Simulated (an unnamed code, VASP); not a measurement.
# NdIn5Rh: VASP beside the unnamed code

Wanted: the spread between two codes on one cell, functional and k mesh. The cell is taken from a series of runs on this material, whose earlier steps may have relaxed, scaled, displaced or heated it; both programs get it as it stands.

Calculated with the unnamed code; plane waves, with VASP 6.6.1 beside it; PBEsol, DFT+U.

In doubt: a part-filled 4f shell, where there is one, can sit in one of many states, so energies may not be the lowest and differences between runs may mislead.

## Step 1: Set-up

It takes space group P4/mmm (No. 123, tetragonal). Conventional cell: a = 4.630 Å, b = 4.630 Å, c = 7.502 Å, α = 90.00°, β = 90.00°, γ = 90.00°. Nd has 12 In at 3.26 to 3.27 Å nearest. In has 8 In at 3.26 Å and 4 Nd at 3.27 Å nearest. Nearest to In lie 2 Rh at 2.74 Å and 7 In at 2.92 to 3.27 Å and 2 Nd at 3.26 Å. Nearest to Rh lie 8 In at 2.74 Å. Farther neighbours are not listed.

## Step 2: unnamed code: relaxation of cell and atoms, PBEsol, DFT+U

The unnamed code runs on its default PAW (the set named soft_2) files.

The relaxed volume is the usual yardstick between codes: in a stiff, nearly cubic crystal its relative difference is about their pressure difference at one cell divided by the bulk modulus.

Input file input.yaml:

```yaml
crystal:
  lattice:
    - [4.63, 0.0, 0.0]
    - [0.0, 4.63, 0.0]
    - [0.0, 0.0, 7.502]
  atoms:
    - { symbol: Nd, position: [0.0, 0.0, 0.0], spin: 3.0 }
    - { symbol: In, position: [0.5, 0.5, 0.0] }
    - { symbol: In, position: [0.0, 0.5, 0.30547747] }
    - { symbol: In, position: [0.5, 0.0, 0.30547747] }
    - { symbol: In, position: [0.0, 0.5, 0.69452253] }
    - { symbol: In, position: [0.5, 0.0, 0.69452253] }
    - { symbol: Rh, position: [0.0, 0.0, 0.5] }
kpoints:
  mp_grid: { grid: [6, 6, 4] }
hamiltonian:
  xc: pbesol
  hubbard:
    sites: [{ species: Nd, l: f, u_eff: 5.0 }]
    projectors: ortho-atomic
scf:
  occupations: { method: gaussian, width: 0.1 }
output:
  forces: true
  stress: true
  eigenvalues: true
  populations: true
magnetization:
  spin_polarized: true
relax:
  adjacent_minimum: "off"
  f_tol: 0.005
  max_steps: 60
  cell: { stress_tol: 0.03 }
```

Launch:

```bash
$ dft run input.yaml --threads 4 --pin off --max-ram 16384MiB --backend cpu --events-out ev --progress --plain --runs-dir out
```

Numbers of over 12 decimals in the logs are rounded to 6 here.

The program printed:

```text
Warning: where an SCF of this run starts from atoms to list the orders of its open shells, Nd (site 0, from 0) starts with 3.13 μB on its 4f shell, in the place of the 3.00 μB that the deck gives it: an open f shell starts with all that it can hold by Hund's first rule. To start from spheres of the given moment, type scf.initial_density.shell_occupations: []
Engine: dft, aarch64-unknown-linux-gnu
Pseudopotentials: kind: paw
Pseudopotential: Nd, paw, valence charge 14, recommended cutoff 420 eV (normal), Nd.paw
Pseudopotential: In, paw, valence charge 13, recommended cutoff 420 eV (normal), In.paw
Pseudopotential: Rh, paw, valence charge 17, recommended cutoff 420 eV (normal), Rh.paw
Functional definition: PBEsol
  exchange = pbesol_x
  correlation = pbesol_c
Crystal: 7 atoms, lattice volume = 160.820 Å³
Basis set: ecut = 420 eV, 3201 PW (Γ), exchange–correlation on 64×64×108 points (8 copies of the dense FFT grid, shifted against one another)
Bands: 60, of which v1, the nominal top of the filled ones, is band 48 counted from 1 (47 counted from 0)
Symmetry: 16 space group operations
Space group: P4/mmm (ITA 123), of the structure as read, at distance tolerance 5.4e-5 Å
Magnetic group: BNS 123.339 (UNI 999), of the structure as read, at distance tolerance 5.4e-5 Å
k-points: 30 of 144
Non-local potential: Nd, projectors of the file, l = 0: 3, l = 1: 2, l = 2: 2, l = 3: 3
Non-local potential: In, projectors of the file, l = 0: 2, l = 1: 2, l = 2: 2, l = 3: 2
Non-local potential: Rh, projectors of the file, l = 0: 3, l = 1: 2, l = 2: 2, l = 3: 1
PAW form: soft (Blöchl's): semilocal exchange-correlation on the pseudo side does not see the compensation charge
PAW frozen core: Nd, regenerated for the run's functional, and the local potential with it (the file was generated under x = pbe(κ = 0.804, μ = 0.219515), c = pbe(β = 0.066725))
PAW frozen core: In, regenerated for the run's functional, and the local potential with it (the file was generated under x = pbe(κ = 0.804, μ = 0.219515), c = pbe(β = 0.066725))
PAW frozen core: Rh, regenerated for the run's functional, and the local potential with it (the file was generated under x = pbe(κ = 0.804, μ = 0.219515), c = pbe(β = 0.066725))
PAW one-centre angular grid: Nd, 590 points (default); XC on 64 Gauss nodes
PAW one-centre angular grid: In, 590 points (default); XC on 64 Gauss nodes
PAW one-centre angular grid: Rh, 590 points (default); XC on 64 Gauss nodes
Initial density: superposition of atomic densities (chi_scale 0.1, normalization cell, long waves kept (reshape's long-wave potential 0.12 eV rms))
Starting moments: Σ|m| = 3 μB on 1 of 7 sites
Initial wavefunctions: pseudopotential atomic-orbital guess
Functional: x = pbesol(κ = 0.804, μ = 0.123457), c = pbesol(β = 0.046)
SCF iter   1: F=—  HF=-41218.188441 eV  |F-HF|=—  |Δ(HF+E_count)|=         —  Δρ=1.34e-1 (↑1.34e-1 ↓1.23e-1)  dr2=3.69e2  dr2_m=1.76e0  M=3.990 μB ∫|m|=4.064 μB  β_m=0.30  ethr=3.10e-3  ⟨swp⟩=6.6  Hψ=12607  notcnv=0
Mixer restart at iter 1: flushing history
preconditioner: auto → Kerker (q_TF=auto, 2.503 Å⁻¹)  [metal: Δε(μ)=0.001 eV  Ē_g=13.029 eV  σ=0.100 eV  W_gap=0.00  n_scr=36 (ndim 8)  ℏωp=27.2 eV  f_vac=0.000  D(μ)=20.93/eV (n_scr^D=302)]
spin=Collinear: Kerker preconditioning applied to the charge; magnetization (m = ρ↑ − ρ↓) channel mixes plain (no charge-response kernel on spin).
SCF iter   2: F=—  HF=-41203.387154 eV  |F-HF|=—  |Δ(HF+E_count)|=    1.48e1  Δρ=4.15e-2 (↑4.15e-2 ↓3.72e-2)  dr2=1.70e1  dr2_m=5.25e-1  M=3.643 μB ∫|m|=3.711 μB  β_m=0.28  ethr=3.10e-3  ⟨swp⟩=4.1  Hψ=8987  notcnv=0  defer=273
SCF iter   3: F=—  HF=-41203.056133 eV  |F-HF|=—  |Δ(HF+E_count)|=   3.31e-1  Δρ=2.73e-2 (↑2.73e-2 ↓2.05e-2)  dr2=8.89e0  dr2_m=3.43e-1  M=3.683 μB ∫|m|=3.747 μB  β_m=0.47  ethr=3.10e-3  ⟨swp⟩=2.3  Hψ=7427  notcnv=0  defer=296
SCF iter   4: F=—  HF=-41203.982835 eV  |F-HF|=—  |Δ(HF+E_count)|=   9.27e-1  Δρ=1.53e-2 (↑1.53e-2 ↓9.10e-3)  dr2=4.84e0  dr2_m=7.08e-2  M=3.774 μB ∫|m|=3.868 μB  β_m=0.56  ethr=3.10e-3  ⟨swp⟩=3.5  Hψ=5532  notcnv=0  defer=301
SCF iter   5: F=—  HF=-41203.594977 eV  |F-HF|=—  |Δ(HF+E_count)|=   3.88e-1  Δρ=1.08e-2 (↑1.08e-2 ↓8.90e-3)  dr2=2.71e0  dr2_m=9.29e-3  M=3.823 μB ∫|m|=3.938 μB  β_m=0.78  ethr=3.10e-3  ⟨swp⟩=3.8  Hψ=5028  notcnv=0  defer=323
SCF iter   6: F=—  HF=-41203.582870 eV  |F-HF|=—  |Δ(HF+E_count)|=   1.21e-2  Δρ=5.46e-3 (↑5.46e-3 ↓4.30e-3)  dr2=6.24e-1  dr2_m=3.64e-3  M=3.857 μB ∫|m|=3.964 μB  β_m=0.75  ethr=2.82e-3  ⟨swp⟩=3.0  Hψ=4401  notcnv=0  defer=342
SCF iter   7: F=—  HF=-41203.544766 eV  |F-HF|=—  |Δ(HF+E_count)|=   3.81e-2  Δρ=2.74e-3 (↑2.74e-3 ↓1.11e-3)  dr2=1.42e-2  dr2_m=2.70e-3  M=3.869 μB ∫|m|=3.972 μB  β_m=0.88  ethr=6.50e-4  ⟨swp⟩=3.8  Hψ=6915  notcnv=0  defer=332
[...]
Basis set: ecut = 420 eV, 3153 PW (Γ), exchange–correlation on 64×64×100 points (8 copies of the dense FFT grid, shifted against one another)
Initial wavefunctions: pseudopotential atomic-orbital guess (no wavefunctions were taken with the density)
iter 1 solved again at ethr=5.27e-8 eV; its pass at ethr=3.10e-3 eV (dr2=5.06e-5 eV) is discarded
SCF iter   1: F=—  HF=-41203.977780 eV  |F-HF|=—  |Δ(HF+E_count)|=         —  Δρ=8.73e-6 (↑7.91e-6 ↓8.73e-6)  dr2=7.63e-8  dr2_m=4.18e-9  M=3.082 μB ∫|m|=3.219 μB  β_m=0.30  ethr=5.27e-8  ⟨swp⟩=4.0  Hψ=23912  notcnv=0
spin=Collinear: Kerker preconditioning applied to the charge; magnetization (m = ρ↑ − ρ↓) channel mixes plain (no charge-response kernel on spin).
SCF iter   2: F=—  HF=-41203.977786 eV  |F-HF|=—  |Δ(HF+E_count)|=   5.56e-6  Δρ=6.03e-6 (↑5.51e-6 ↓6.03e-6)  dr2=3.55e-8  dr2_m=2.24e-9  M=3.082 μB ∫|m|=3.219 μB  β_m=0.57  ethr=7.95e-11  ⟨swp⟩=2.7  Hψ=6627  notcnv=0
SCF iter   3: F=—  HF=-41203.977786 eV  |F-HF|=—  |Δ(HF+E_count)|=   1.16e-8  Δρ=1.12e-6 (↑1.07e-6 ↓1.12e-6)  dr2=3.22e-9  dr2_m=5.60e-11  M=3.082 μB ∫|m|=3.219 μB  β_m=0.72  ethr=3.70e-11  ⟨swp⟩=2.0  Hψ=5673  notcnv=0
SCF iter   4: F=—  HF=-41203.977786 eV  |F-HF|=—  |Δ(HF+E_count)|=  7.28e-11  Δρ=4.39e-7 (↑4.26e-7 ↓4.39e-7)  dr2=1.99e-9  dr2_m=5.12e-12  M=3.082 μB ∫|m|=3.219 μB  β_m=0.62  ethr=3.36e-12  ⟨swp⟩=2.0  Hψ=6149  notcnv=0
SCF iter   5: F=—  HF=-41203.977786 eV  |F-HF|=—  |Δ(HF+E_count)|=  1.89e-10  Δρ=1.22e-7 (↑1.22e-7 ↓9.55e-8)  dr2=5.41e-11  dr2_m=6.32e-12  M=3.082 μB ∫|m|=3.219 μB  β_m=0.76  ethr=2.07e-12  ⟨swp⟩=2.0  Hψ=4075  notcnv=0
SCF iter   6: F=—  HF=-41203.977786 eV  |F-HF|=—  |Δ(HF+E_count)|=  4.37e-11  Δρ=8.14e-8 (↑8.14e-8 ↓3.28e-8)  dr2=2.34e-11  dr2_m=2.05e-12  M=3.082 μB ∫|m|=3.219 μB  β_m=0.88  ethr=1.00e-12  ⟨swp⟩=1.0  Hψ=3600  notcnv=0
SCF iter   7: F=-41203.977786 eV  HF=-41203.977786 eV  |F-HF|=0.00e0  |Δ(HF+E_count)|=  2.91e-11  Δρ=2.81e-8 (↑2.81e-8 ↓2.56e-8)  dr2=7.38e-12  dr2_m=2.48e-13  M=3.082 μB ∫|m|=3.219 μB  ethr=1.00e-12  ⟨swp⟩=4.7  Hψ=16072  notcnv=0
SCF 5 converged in 7 iterations: F = -41203.977786 eV  dr2 = 7.38e-12
relax step   5: F+E_penalty+E_count = -41203.97778584 eV  Δ(F+E_penalty+E_count) = +4.279e-4 eV  max|allowed force component| = 5.909e-4 eV/Å  Δτ_max = 0.0000 Å  P = -0.003 GPa  Ω = 159.545 Å³  stress off target by 5.54e-3 GPa  SCF on the basis re-selected at this cell (its energy is not comparable with the rows above)  (7 SCF iters)
basis re-selected at this cell: Δ(F+E_penalty+E_count) = +4.279e-4 eV, ΔP = +0.001 GPa vs the last step (what re-selecting the basis moved, of the pressure what is left beyond the Pulay correction that the steps carried, after the strain that the cell walked since its last selection, with what the two solves' SCF thresholds leave and, on support functions, any second-order correction that the steps lacked; it is no measure of the basis error at this ecutwfc). The dense FFT grid was sized anew with the basis: this SCF ran on 32×32×50 points, the steps before it on 32×32×54, so part of this shift can come from that change (see relax.cell in the input reference). [rest of the remark cut]
SCF converged after 7 iterations
Magnetization: 3.0823 μB (49.5411 up, 46.4589 down)
Absolute magnetization: 3.2149 μB (∫|ρ↑−ρ↓|, with the PAW one-centre terms)
Spin contamination: 0.0463 ħ² per cell (⟨S²⟩ above its minimum at these occupations)
Per-site moments (μB) at R_I (Å): [(3.052469, 1.335729), (-0.00111904, 1.335729), (-0.00493874, 1.129013), (-0.00493874, 1.129013), (-0.00493874, 1.129013), (-0.00493874, 1.129013), (-0.014140, 1.129013)]
Free energy (F): -41203.977786 eV
Harris-Foulkes:  -41203.977786 eV  (|F-HF|=0.00e0)
Internal energy: -41203.963884 eV  (E = F + TS)
E sigma→0 (E₀):  -41203.970835 eV
Entropy (-TS):   -0.013902 eV (-1.986 meV/atom)
Fermi energy:    13.073959 eV
--- Per-component energies (eV) ---
  E_band       = -200.465374
  E_kinetic    = 2162.154085
  E_local      = -8312.367232  (includes V_loc(G=0)·N_el)
  E_nonlocal   = 2236.618593
  E_hartree    = 3277.376015
  E_xc         = -1519.514812
  E_vxc        = -1030.338926  (∫ρ·V_xc dr)
  E_hubbard    = 0.227574  (on-site DFT+U / exact-exchange correction)
  E_vhub       = -7.219194  (the Hubbard potential's part of the band-sum identity)
  E_paw        = -29645.439257  (= ΣΔE_a)
  E_vpaw       = -1804.065769  (= ΣTr[D̂ρ^β])
  E_aug_tail   = 0.000946  (compensation charges beyond the density's cutoff)
  E_ewald      = -9404.843691
  E_core_change = 1.823894  (= ΣΔE_core)
  E_smearing   = -0.013902  (= −TS)
  E_closure    = 0.000000  (closes the sum)
  Σ components = -41203.977786   (vs F -41203.977786, Δ=0.00e0)
--- Forces (eV/Å), atoms counted from 1 ---
  atom   1  Nd    -0.00000000    -0.00000000     0.00000000
  atom   2  In     0.00000000     0.00000000     0.00000000
  atom   3  In     0.00000000     0.00000000     0.00059089
  atom   4  In     0.00000000     0.00000000     0.00059089
  atom   5  In     0.00000000     0.00000000    -0.00059089
  atom   6  In     0.00000000     0.00000000    -0.00059089
  atom   7  Rh    -0.00000000    -0.00000000     0.00000000
  max |Σ_I F_I| component: 2.76e-29 eV/Å
--- Stress (GPa, compression-positive) ---
       -0.001037       0.000000       0.000000
        0.000000      -0.001037       0.000000
        0.000000       0.000000      -0.005540
  P = ⅓ Tr σ = -0.0025 GPa (-0.025 kbar)
--- Band table (eV; the first three rows and the last of 60) ---
  k-point 0 ↑: bands = [... 44 lower, 11.0778, 11.4014, 11.4014, 12.5193, 13.5304, 13.5304, 13.6564, 13.9231, ... 8 higher]
  k-point 1 ↑: bands = [... 44 lower, 11.0778, 11.3169, 11.3169, 12.6394, 12.9992, 13.3230, 13.3230, 13.9489, ... 8 higher]
  k-point 2 ↑: bands = [... 44 lower, 11.0779, 11.2157, 11.2157, 11.7976, 13.2060, 13.2060, 13.3548, 13.9283, ... 8 higher]
  k-point 29 ↓: bands = [... 44 lower, 11.2757, 11.7733, 12.1588, 12.1588, 13.7288, 15.1342, 15.1342, 15.3516, ... 8 higher]
Occupation matrices written to <dir>
--- Relaxed structure (4 steps of the walk, 3 accepted, 1 SCFs on fresh bases) ---
  F+E_penalty+E_count = -41203.97778584 eV   max|allowed force component| = 5.909e-4 eV/Å   (the final SCF, on the basis selected at the relaxed cell)
  cell:  # Å, volume = 159.5447 Å³
    - [4.620456, 0, 0.0]
    - [0, 4.620456, 0.0]
    - [0.0, 0.0, 7.473306]
  atoms:
    - { symbol: Nd, position: [0, 0, 0] }
    - { symbol: In, position: [0.5, 0.5, 0] }
    - { symbol: In, position: [0, 0.5, 0.303613] }
    - { symbol: In, position: [0.5, 0, 0.303613] }
    - { symbol: In, position: [0, 0.5, 0.696387] }
    - { symbol: In, position: [0.5, 0, 0.696387] }
    - { symbol: Rh, position: [0, 0, 0.5] }
--- Löwdin populations: 7 sites ---
  site symbol       q [e]    m [muB]
     0     Nd     14.0571     3.1593
     1     In     13.0135    -0.0111
     2     In     12.9697    -0.0127
     3     In     12.9697    -0.0127
     4     In     12.9697    -0.0127
     5     In     12.9697    -0.0127
     6     Rh     16.8991    -0.0138
  spilling = 0.001581 (of n_electrons = 96.000000)
```

The job ended after 2 min (4 threads of Arm Neoverse V2, shared host; peak memory 1.1 GiB).

Reading the cycles: dr2 is the Hartree energy of the density residual (eV), the measure of convergence; HF is the Harris–Foulkes estimate of the energy, which meets the free energy F at convergence.

(Part 1 of 2 ends here.)

[Lines on the potential files, build, host, timing and source positions are cut from VASP's logs without a mark.]

[Logs are printed without paths, hosts, clocks, repeated set-up lines and the standing remarks that a program may print on its own settings, such as how far it seeks lower states.]

[Hosts, paths, dates, database ids (printed as entryN), source tags and the programs' standing remarks are cut or masked in the printed files.]

[VASP runs that did not converge can be left out without a line of their own.]
